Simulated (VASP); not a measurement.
# PbAu2 (Fd-3m) in VASP: a series of runs

PbAu2 is run at these levels: r2SCAN; tasks: single point.

Everything below comes from runs of VASP 6.6.1. Logs are shortened: lines on timing, memory, paths and dates and some standing lists are left out, and cuts for length are marked.

**1. The cell of the first run**

Symmetry: Fd-3m, No. 227, cubic system. Conventional cell: a = 7.709 Å, b = 7.709 Å, c = 7.709 Å, α = 90.00°, β = 90.00°, γ = 90.00°. Within 4.2 Å of Pb (site symmetry -43m) lie 12 Au at 3.20 Å and 4 Pb at 3.34 Å. Within 3.6 Å of Au (site symmetry -3m) lie 6 Au at 2.73 Å and 6 Pb at 3.20 Å.

**2. Single point, r2SCAN (19.09 Å³/atom)**

Input file POSCAR:

```
PbAu2
1.0
    0.0000000000      3.8546272665      3.8546272665
    3.8546272665      0.0000000000      3.8546272665
    3.8546272665      3.8546272665      0.0000000000
Pb Au
2 4
Direct
    0.0000000000      0.0000000000      0.0000000000
    0.2500000000      0.2500000000      0.2500000000
    0.6250000000      0.6250000000      0.6250000000
    0.1250000000      0.6250000000      0.6250000000
    0.6250000000      0.6250000000      0.1250000000
    0.6250000000      0.1250000000      0.6250000000
```

Input file INCAR.step1:

```
PREC = Accurate
ENCUT = 520
ISMEAR = 0
SIGMA = 0.02
LREAL = F
LASPH = T
NELM = 80
NBANDS = 45
GGA = PE
ALGO = Normal
EDIFF = 1E-4
LWAVE = T
LCHARG = F
```

Input file INCAR.step2:

```
PREC = Accurate
ENCUT = 520
EDIFF = 1E-7
ISMEAR = 0
SIGMA = 0.02
LREAL = F
LASPH = T
NELM = 80
ALGO = Normal
ISIF = 2
LWAVE = F
LCHARG = F
METAGGA = R2SCAN
LMIXTAU = T
NBANDS = 45
ISTART = 1
```

Input file KPOINTS:

```
regular mesh
0
Gamma
  8 8 8
```

Potentials or basis: VASP PAW PBE potentials, release 64 (Pb_d, Au).

Run with:

```bash
$ cat potpaw_PBE.64/Pb_d/POTCAR potpaw_PBE.64/Au/POTCAR > POTCAR
$ cp INCAR.step1 INCAR
$ mpirun -np 1 vasp_std > vasp.out
$ cp INCAR.step2 INCAR
$ mpirun -np 1 vasp_std > vasp.out
```

OUTCAR:

```text
PREC = Accurate
   ENCUT = 520
   EDIFF = 1E-7
   ISMEAR = 0
   LREAL = F
   LASPH = T
   NELM = 80
   ISIF = 2
   METAGGA = R2SCAN
   ISTART = 1

 ion  position               nearest neighbor table
   1  0.000  0.000  0.000-   6 3.20   4 3.20   3 3.20   5 3.20   5 3.20   5 3.20   3 3.20   4 3.20
                             6 3.20   4 3.20   3 3.20   6 3.20   2 3.34   2 3.34   2 3.34   2 3.34
   2  0.250  0.250  0.250-   5 3.20   3 3.20   4 3.20   6 3.20   4 3.20   6 3.20   3 3.20   6 3.20
                             5 3.20   3 3.20   5 3.20   4 3.20   1 3.34   1 3.34   1 3.34   1 3.34
   3  0.625  0.625  0.625-   4 2.73   5 2.73   6 2.73   5 2.73   6 2.73   4 2.73   1 3.20   2 3.20
                             1 3.20   2 3.20   1 3.20   2 3.20
   4  0.125  0.625  0.625-   3 2.73   5 2.73   6 2.73   3 2.73   5 2.73   6 2.73   2 3.20   1 3.20
                             2 3.20   1 3.20   1 3.20   2 3.20
   5  0.625  0.625  0.125-   3 2.73   3 2.73   4 2.73   6 2.73   6 2.73   4 2.73   1 3.20   2 3.20
                             1 3.20   2 3.20   1 3.20   2 3.20
   6  0.625  0.125  0.625-   3 2.73   5 2.73   3 2.73   4 2.73   5 2.73   4 2.73   1 3.20   2 3.20
                             2 3.20   1 3.20   1 3.20   2 3.20

  LATTYP: Found a face centered cubic cell.
 ALAT       =     7.7092545330

  Lattice vectors:

 A1 = (   0.0000000000,   3.8546272665,   3.8546272665)
 A2 = (   3.8546272665,   0.0000000000,   3.8546272665)
 A3 = (   3.8546272665,   3.8546272665,   0.0000000000)

Analysis of symmetry for initial positions (statically):
=====================================================================
 Subroutine PRICEL returns:
 Original cell was already a primitive cell.

 Routine SETGRP: Setting up the symmetry group for a
 face centered cubic supercell.

 Subroutine GETGRP returns: Found 48 space group operations
 (whereof 24 operations were pure point group operations)
 out of a pool of 48 trial point group operations.

The static configuration has the point symmetry T_d .
 The point group associated with its full space group is O_h .

Analysis of symmetry for dynamics (positions and initial velocities):
=====================================================================
 Subroutine PRICEL returns:
 Original cell was already a primitive cell.

 Routine SETGRP: Setting up the symmetry group for a
 face centered cubic supercell.

 Subroutine GETGRP returns: Found 48 space group operations
 (whereof 24 operations were pure point group operations)
 out of a pool of 48 trial point group operations.

The dynamic configuration has the point symmetry T_d .
 The point group associated with its full space group is O_h .

 Subroutine INISYM returns: Found 48 space group operations
 (whereof 24 operations are pure point group operations),
 and found     1 'primitive' translations

----------------------------------------------------------------------------------------

                                     Primitive cell

  volume of cell :     114.5453

  direct lattice vectors                    reciprocal lattice vectors
     0.000000000  3.854627267  3.854627267    -0.129714228  0.129714228  0.129714228
     3.854627267  0.000000000  3.854627267     0.129714228 -0.129714228  0.129714228
     3.854627267  3.854627267  0.000000000     0.129714228  0.129714228 -0.129714228

  length of vectors
     5.451266158  5.451266158  5.451266158     0.224671633  0.224671633  0.224671633

  position of ions in fractional coordinates (direct lattice)
     0.000000000  0.000000000  0.000000000
     0.250000000  0.250000000  0.250000000
     0.625000000  0.625000000  0.625000000
     0.125000000  0.625000000  0.625000000
     0.625000000  0.625000000  0.125000000
     0.625000000  0.125000000  0.625000000

  ion indices of the primitive-cell ions
   primitive index   ion index
                 1           1
                 2           2
                 3           3
                 4           4
                 5           5
                 6           6

----------------------------------------------------------------------------------------

 KPOINTS: regular mesh

Automatic generation of k-mesh.
 Grid dimensions read from file:
 generate k-points for:    8    8    8

 Generating k-lattice:

  Cartesian coordinates                     Fractional coordinates (reciprocal lattice)
    -0.016214278  0.016214278  0.016214278     0.125000000  0.000000000  0.000000000
     0.016214278 -0.016214278  0.016214278     0.000000000  0.125000000  0.000000000
     0.016214278  0.016214278 -0.016214278     0.000000000  0.000000000  0.125000000

  Length of vectors
     0.028083954  0.028083954  0.028083954

  Shift w.r.t. Gamma in fractional coordinates (k-lattice)
     0.000000000  0.000000000  0.000000000

 Subroutine IBZKPT returns following result:
 ===========================================

 Found     29 irreducible k-points:

 Following reciprocal coordinates:
            Coordinates               Weight
  0.000000  0.000000  0.000000      1.000000
  0.125000  0.000000  0.000000      8.000000
  0.250000  0.000000  0.000000      8.000000
  0.375000  0.000000  0.000000      8.000000
  0.500000  0.000000  0.000000      4.000000
  0.125000  0.125000  0.000000      6.000000
[... 16 lines left out ...]
  0.500000  0.250000  0.125000     48.000000
 -0.375000  0.250000  0.125000     24.000000
 [... further k-points ...]
   k-points           NKPTS =     29   k-points in BZ     NKDIM =     29   number of bands    NBANDS=     45
   number of dos      NEDOS =    301   number of ions     NIONS =      6
   total plane-waves  NPLWV =  74088
   dimension x,y,z NGX =    42 NGY =   42 NGZ =   42
   dimension x,y,z NGXF=    84 NGYF=   84 NGZF=   84
   ions per type =               2   4
   NGX,Y,Z   is equivalent  to a cutoff of  12.81, 12.81, 12.81 a.u.
   NGXF,Y,Z  is equivalent  to a cutoff of  25.62, 25.62, 25.62 a.u.
 SYSTEM =  unknown system
   PREC   = accura    normal or accurate (medium, high low for compatibility)
   ISTART =      1    job   : 0-new  1-cont  2-samecut
   ICHARG =      0    charge: 1-file 2-atom 10-const
   ISPIN  =      1    spin polarized calculation?
   LNONCOLLINEAR =      F non collinear calculations
   LSORBIT =      F    spin-orbit coupling
   LASPH  =      T    aspherical Exc in radial PAW
   ENCUT  =  520.0 eV  38.22 Ry    6.18 a.u.  10.14 10.14 10.14*2*pi/ulx,y,z
   NELM   =     80;   NELMIN=  2; NELMDL=  0     # of ELM steps
   EDIFF  = 0.1E-06   stopping-criterion for ELM
   LREAL  =      F    real-space projection
   EDIFFG = 0.1E-05   stopping-criterion for IOM
   NSW    =      0    number of steps for IOM
   IBRION =     -1    ionic relax: 0-MD 1-quasi-New 2-CG
   NFREE  =      0    steps in history (QN), initial steepest desc. (CG)
   ISIF   =      2    stress and relaxation
   ISYM   =      2    0-nonsym 1-usesym 2-fastsym
   POTIM  = 0.5000    time-step for ionic-motion
   TEBEG  =    0.0;   TEEND  =   0.0 temperature during run
   PSTRESS=    0.0 pullay stress
   NELECT =      72.0000    total number of electrons
   NUPDOWN=      -1.0000    fix difference up-down
   EMIN   =  10.00;   EMAX   =-10.00  energy-range for DOS
   EFERMI =   0.00;   METHOD = LEGACY
   ISMEAR =     0;   SIGMA  =   0.02  broadening in eV -4-tet -1-fermi 0-gaus
   EFERMI_NEDOS =   21; number of points for ismear=-14 and -15
   IALGO  =     38    algorithm
   IMIX   =      4    mixing-type and parameters
     AMIX     =   0.40;   BMIX     =  1.00
     AMIX_MAG =   1.60;   BMIX_MAG =  1.00
  volume/ion in A,a.u.               =      19.09       128.83
  Fermi-wavevector in a.u.,A,eV,Ry     =   1.402361  2.650079 26.757455  1.966617
  Thomas-Fermi vector in A             =   2.525131
   LORBIT       =      0    0 simple, 1 ext, 2 COOP (PROOUT), +10 PAW based schemes
   METAGGA = R2SCAN    functional components
   LHFCALC =     F    Hartree Fock is set to
   AEXX    =    0.0000 exact exchange contribution
   IVDW    =     0    specifies the selected vdW correction
   LEPSILON=     F    determine dielectric tensor
   LRPA    =     F    only Hartree local field effects (RPA)
 non-spin polarized calculation
 Gauss-broadening in eV      SIGMA  =   0.02
  energy-cutoff  :      520.00
  volume of cell :      114.55
 maximum number of plane-waves:      3119
 NGX is ok and might be reduce to    42
   NGX = 21   NGY = 21   NGZ = 21

 number of electron      72.0000006 magnetization

 Free energy of the ion-electron system (eV)
  ---------------------------------------------------
  ext. energy  EPLUGINS =         0.00000000
  ---------------------------------------------------
  free energy    TOTEN  =      -314.53483555 eV

  energy without entropy =     -314.53442993  energy(sigma->0) =     -314.53463274

 E-fermi :   9.9316     XC(G=0): -13.1239

 val. band max:        9.9061455356   @ k =  -0.1250   0.1250   0.0000
 cond. band min:       9.9443205486   @ k =   0.3750   0.2500   0.1250
 fundamental gap:      0.0381750130
 Fermi energy:         9.9316202045

 k-point     1 :       0.0000    0.0000    0.0000
  band No.  band energies     occupation
      1      -7.8323      2.00000
      2      -7.8323      2.00000
      3      -7.8323      2.00000
      4      -7.8028      2.00000
      5      -7.8028      2.00000
      6      -7.6097      2.00000
[... 37 lines left out ...]
     44      14.4920      0.00000
     45      14.4920      0.00000

 k-point     2 :       0.1250    0.0000    0.0000
  band No.  band energies     occupation
      1      -7.8408      2.00000
      2      -7.8408      2.00000
      3      -7.8283      2.00000
      4      -7.7921      2.00000
      5      -7.7921      2.00000
      6      -7.6261      2.00000
[... 37 lines left out ...]
     44      15.1930      0.00000
     45      15.3103      0.00000

 k-point     3 :       0.2500    0.0000    0.0000
  band No.  band energies     occupation
      1      -7.8492      2.00000
      2      -7.8492      2.00000
      3      -7.8224      2.00000
      4      -7.7797      2.00000
      5      -7.7797      2.00000
      6      -7.6398      2.00000
[... 37 lines left out ...]
     44      16.5912      0.00000
     45      16.5912      0.00000

 k-point     4 :       0.3750    0.0000    0.0000
  band No.  band energies     occupation
      1      -7.8499      2.00000
      2      -7.8499      2.00000
      3      -7.8226      2.00000
      4      -7.7769      2.00000
      5      -7.7769      2.00000
      6      -7.6457      2.00000
[... 901 lines left out ...]
     44      16.3687      0.00000
     45      16.8766      0.00000

 k-point    23 :       0.5000    0.2500    0.1250
  band No.  band energies     occupation
      1      -7.8695      2.00000
      2      -7.8611      2.00000
      3      -7.8032      2.00000
      4      -7.7667      2.00000
      5      -7.7404      2.00000
      6      -7.6922      2.00000
[... 37 lines left out ...]
     44      16.8336      0.00000
     45      17.6189      0.00000

 k-point    24 :      -0.3750    0.2500    0.1250
  band No.  band energies     occupation
      1      -7.8748      2.00000
      2      -7.8617      2.00000
      3      -7.7952      2.00000
      4      -7.7597      2.00000
      5      -7.7444      2.00000
      6      -7.6883      2.00000
[... 37 lines left out ...]
     44      17.7424      0.00000
     45      17.8427      0.00000

 [... further k-points ...]

------------------------ aborting loop because EDIFF is reached ----------------------------------------

  FORCE on cell =-STRESS in cart. coord.  units (eV):
  Direction    XX          YY          ZZ          XY          YZ          ZX
  --------------------------------------------------------------------------------------
  -------------------------------------------------------------------------------------
  Total       12.4854364     12.4854364     12.4854364      0.0000000      0.0000000     -0.0000000
  in kB      174.6373547    174.6373547    174.6373547      0.0000000      0.0000000     -0.0000000
  external PRESSURE =     174.6373547 kB  Pullay stress =       0.0000000 kB

 VOLUME and BASIS-vectors are now :
 -----------------------------------------------------------------------------
  energy-cutoff  :      520.00
  volume of cell :      114.55
      direct lattice vectors                 reciprocal lattice vectors
     0.000000000  3.854627267  3.854627267    -0.129714228  0.129714228  0.129714228
     3.854627267  0.000000000  3.854627267     0.129714228 -0.129714228  0.129714228
     3.854627267  3.854627267  0.000000000     0.129714228  0.129714228 -0.129714228

 POSITION                                       TOTAL-FORCE (eV/Angst)
 -----------------------------------------------------------------------------------
      0.00000      0.00000      0.00000         0.000000     -0.000000      0.000000
      1.92731      1.92731      1.92731        -0.000000      0.000000     -0.000000
      4.81828      4.81828      4.81828         0.000000      0.000000      0.000000
      4.81828      2.89097      2.89097         0.000000      0.000000      0.000000
      2.89097      2.89097      4.81828         0.000000      0.000000      0.000000
      2.89097      4.81828      2.89097         0.000000      0.000000      0.000000
 -----------------------------------------------------------------------------------
    total drift:                                0.000000      0.000000      0.000000

  FREE ENERGIE OF THE ION-ELECTRON SYSTEM (eV)
  ---------------------------------------------------
  free  energy   TOTEN  =      -314.5348355479 eV

  energy  without entropy=     -314.5344299338  energy(sigma->0) =     -314.53463274
```

Wall time 6.6 min (1 thread of AMD EPYC 9R45 (Zen 5), shared host); peak memory 0.33 GiB.

Results:

```
Free energy            : -314.5348 eV
Pressure               : 17.5 GPa
Band gap on the k mesh : zero (bands 36 and 37 overlap by 0.16 eV)
```

Levels at points of the mesh, in eV from the Fermi level:
| k point | band 33 | band 34 | band 35 | band 36 | band 37 | band 38 | band 39 | band 40 |
| --- | --- | --- | --- | --- | --- | --- | --- | --- |
| (0.00, 0.00, 0.00) | -1.61 | -1.27 | -1.27 | -1.27 | 0.31 | 1.54 | 1.54 | 1.54 |
| (0.50, 0.00, 0.00) | -2.25 | -1.61 | -1.23 | -1.23 | 1.58 | 1.58 | 1.93 | 4.28 |
| (0.50, 0.50, 0.00) | -3.44 | -3.44 | -0.98 | -0.98 | 3.17 | 3.17 | 4.70 | 4.70 |

Caveat: the cell stands under pressure; the PAW data sets were made with another functional, which shifts forces and pressure a little; spin-orbit coupling is left out, which moves the levels of the heavy elements.

**3. Single point, r2SCAN (19.74 Å³/atom)**

This run uses another cell than the first one, of 19.74 Å³/atom.

Edit POSCAR of step 2 so:

```diff
@@ -2,5 +2,5 @@
 1.0
-    0.0000000000      3.8546272665      3.8546272665
-    3.8546272665      0.0000000000      3.8546272665
-    3.8546272665      3.8546272665      0.0000000000
+    0.0000000000      3.8979413106      3.8979413106
+    3.8979413106      0.0000000000      3.8979413106
+    3.8979413106      3.8979413106      0.0000000000
 Pb Au
```

Input file INCAR.step1:

```
ALGO = Normal
EDIFF = 1E-4
ENCUT = 520
GGA = PE
ISMEAR = 0
LASPH = T
LCHARG = F
LREAL = F
LWAVE = T
NBANDS = 45
NELM = 100
PREC = Accurate
SIGMA = 0.02
```

Input file INCAR.step2:

```
ALGO = Normal
EDIFF = 1E-6
ENCUT = 520
ISIF = 2
ISMEAR = 0
ISTART = 1
LASPH = T
LCHARG = F
LMIXTAU = T
LREAL = F
LWAVE = F
METAGGA = R2SCAN
NBANDS = 45
NELM = 100
PREC = Accurate
SIGMA = 0.02
```

Input file KPOINTS:

```
k-points
0
Gamma
  8 8 8
```

Potentials or basis: VASP PAW PBE potentials, release 64 (Pb_d, Au).

Run with:

```bash
$ cat potpaw_PBE.64/Pb_d/POTCAR potpaw_PBE.64/Au/POTCAR > POTCAR
$ cp INCAR.step1 INCAR
$ mpirun -np 1 vasp_std > vasp.out
$ cp INCAR.step2 INCAR
$ mpirun -np 1 vasp_std > vasp.out
```

It took 5.7 min on 1 thread of AMD EPYC 9R45 (Zen 5), shared host; peak memory 0.33 GiB.

Results (log left out):

```yaml
Free_energy: -314.8906 eV
Pressure: 11.7 GPa
Band_gap_on_the_k_mesh: zero (bands 36 and 37 overlap by 0.05 eV)
```

Levels at points of the mesh, in eV from the Fermi level:
| k point | band 33 | band 34 | band 35 | band 36 | band 37 | band 38 | band 39 | band 40 |
| --- | --- | --- | --- | --- | --- | --- | --- | --- |
| (0.00, 0.00, 0.00) | -1.65 | -1.17 | -1.17 | -1.17 | 0.36 | 1.46 | 1.46 | 1.46 |
| (0.50, 0.00, 0.00) | -2.24 | -1.65 | -1.18 | -1.18 | 1.49 | 1.49 | 1.87 | 4.12 |
| (0.50, 0.50, 0.00) | -3.37 | -3.37 | -1.00 | -1.00 | 3.05 | 3.05 | 4.52 | 4.52 |

Caveat: the cell stands under pressure; the PAW data sets were made with another functional, which shifts forces and pressure a little; spin-orbit coupling is left out, which moves the levels of the heavy elements.

**4. Single point, r2SCAN (20.39 Å³/atom)**

This run uses another cell than the first one, of 20.39 Å³/atom.

Edit POSCAR of step 3 so:

```diff
@@ -2,5 +2,5 @@
 1.0
-    0.0000000000      3.8979413106      3.8979413106
-    3.8979413106      0.0000000000      3.8979413106
-    3.8979413106      3.8979413106      0.0000000000
+    0.0000000000      3.9403135576      3.9403135576
+    3.9403135576      0.0000000000      3.9403135576
+    3.9403135576      3.9403135576      0.0000000000
 Pb Au
```

Input file INCAR.step1:

```
PREC = Accurate
ENCUT = 520
ISMEAR = 0
SIGMA = 0.02
LREAL = F
LASPH = T
NELM = 60
NBANDS = 45
GGA = PE
ALGO = Normal
EDIFF = 1E-4
LWAVE = T
LCHARG = F
```

Input file INCAR.step2:

```
PREC = Accurate
ENCUT = 520
EDIFF = 1E-6
ISMEAR = 0
SIGMA = 0.02
LREAL = F
LASPH = T
NELM = 60
ALGO = Normal
ISIF = 2
LWAVE = F
LCHARG = T
METAGGA = R2SCAN
LMIXTAU = T
LELF = T
LVHAR = T
NBANDS = 45
ISTART = 1
```

Input file KPOINTS:

```
regular mesh
0
Gamma
  8 8 8
```

Run with:

```bash
$ cat potpaw_PBE.64/Pb_d/POTCAR potpaw_PBE.64/Au/POTCAR > POTCAR
$ cp INCAR.step1 INCAR
$ mpirun -np 1 vasp_std > vasp.out
$ cp INCAR.step2 INCAR
$ mpirun -np 1 vasp_std > vasp.out
```

Wall time 5.3 min (1 thread of AMD EPYC 9R45 (Zen 5), shared host); peak memory 0.33 GiB.

It converged, with:

- Free energy: -315.1245 eV
- Pressure: 7.3 GPa

Levels at points of the mesh, in eV from the Fermi level:
| k point | band 32 | band 33 | band 34 | band 35 | band 36 | band 37 | band 38 | band 39 | band 40 | band 41 |
| --- | --- | --- | --- | --- | --- | --- | --- | --- | --- | --- |
| (0.00, 0.00, 0.00) | -1.66 | -1.66 | -1.04 | -1.04 | -1.04 | 0.44 | 1.41 | 1.41 | 1.41 | 3.02 |
| (0.50, 0.00, 0.00) | -3.28 | -2.20 | -1.66 | -1.10 | -1.10 | 1.42 | 1.42 | 1.83 | 3.99 | 4.86 |
| (0.50, 0.50, 0.00) | -3.38 | -3.29 | -3.29 | -1.00 | -1.00 | 2.96 | 2.96 | 4.38 | 4.38 | 5.21 |

Caveat: the cell stands under pressure; the PAW data sets were made with another functional, which shifts forces and pressure a little; spin-orbit coupling is left out, which moves the levels of the heavy elements.

**5. The runs side by side**

```csv
cell,gap on the mesh (eV),pressure (GPa)
"a = 5.451 Å, angles 60.0°, 6 atoms",none,17.5
"a = 5.513 Å, angles 60.0°, 6 atoms",none,11.7
"a = 5.572 Å, angles 60.0°, 6 atoms",-,7.3
```

Alike in all rows: task single point; level r2SCAN; potentials or basis VASP PAW PBE potentials, release 64 (Pb_d, Au); no spin polarisation; k mesh 8 × 8 × 8; cutoff (eV) 520; smearing gaussian 0.02 eV.

Caveats: the cell stands under pressure; the PAW data sets were made with another functional, which shifts forces and pressure a little; spin-orbit coupling is left out, which moves the levels of the heavy elements.

Absolute energies hang on the potentials; compare differences alone.
